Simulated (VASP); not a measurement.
## SrTiO3 (Tausonite): energy above the lowest point against volume scale, fitted and tested on a withheld row

System: SrTiO3 (Tausonite), 1 Sr, 1 Ti and 3 O in the cell, space group Pm-3m. From the study “A VASP study of SrTiO3 (Tausonite) (PBEsol): structure first, properties next”.

Method: PBEsol; plane waves and PAW (Sr_sv, Ti_sv, O) (VASP 6.6.1). Settings shared by all rows: PAW datasets (Sr_sv, Ti_sv, O), PAW release PBE 64, 6×6×6 k-mesh, ENCUT 520 eV, ISMEAR 0, SIGMA 0.05 eV. The other levels ran on the cell relaxed with PBEsol, and without spin-orbit coupling unless named. Measured elastic constants soften with temperature, which the static lattice leaves out. Semilocal functionals usually underestimate gaps. No search among competing phases was made, and a listed structure need not be the one stable at ambient conditions. All values are for a static lattice at zero temperature.

Results; the value marked ? is withheld:

```
volume scale  energy above the lowest point (meV/atom)
        0.94                                     28.43
        0.96                                     12.38
        0.98                                      3.16
           1                                      0.00
        1.02                                      2.35
        1.04                                         ?
        1.06                                     21.32
```

Q: Choose a law, fit it, and give the withheld energy above the lowest point (volume scale = 1.04).

**Law.** Energy against volume follows the Birch–Murnaghan form, which is a polynomial in the Eulerian strain: third order, a cubic in t = (V/1)^(−2/3) − 1. In symbols, E = c0 + c1 t + c2 t² + c3 t³, with energy above the lowest point in meV/atom.

**Fit.** Least squares on 6 rows gives c0 = 0.0069139, c1 = 22.592, c2 = 15376.2 and c3 = 2673.78.

```
volume scale          t  computed     fit  computed − fit
        0.94   0.042113     28.43  28.428           0.002
        0.96   0.027588     12.38  12.389          -0.009
        0.98    0.01356      3.16   3.147           0.013
           1          0      0.00   0.007          -0.007
        1.02  -0.013115      2.35   2.349           0.001
        1.06  -0.038101     21.32  21.320           0.000
```

The slope vanishes at t = -7.35e-4, so the minimum lies at V = 1 × (1 + t)^(−3/2) = 1.001.

**Prediction.** At volume scale = 1.04, t = -0.025808, so the law predicts 9.619 meV/atom. The computed value is 9.63 meV/atom, 0.011 above the prediction. The row lies between fitted rows, so this is an interpolation. The miss is 1.5 times the rms residual of the fit, 0.007.

Wall times in the study that this comes from, which may hold more runs than are used here (VASP, SCF, PBEsol, SrTiO3, 5 atoms, k-mesh 6×6×6, cutoff 520 eV): 7 runs, 30 to 41 s each, on 4 MPI ranks of AMD EPYC 7R43 (Zen 3), shared host.

[Lines on the potential files, build, host, timing and source positions are cut from VASP's logs without a mark.]

[Logs are printed without paths, hosts, clocks, repeated set-up lines and the standing remarks that a program may print on its own settings, such as how far it seeks lower states.]

[Hosts, paths, dates, database ids (printed as entryN), source tags and the programs' standing remarks are cut or masked in the printed files.]

[A measured line is paired with the nearest computed mode of its activity, which favours agreement.]

[In band tables of VASP the shares of atoms and orbitals are scaled to a sum of 1 inside the atoms' spheres.]
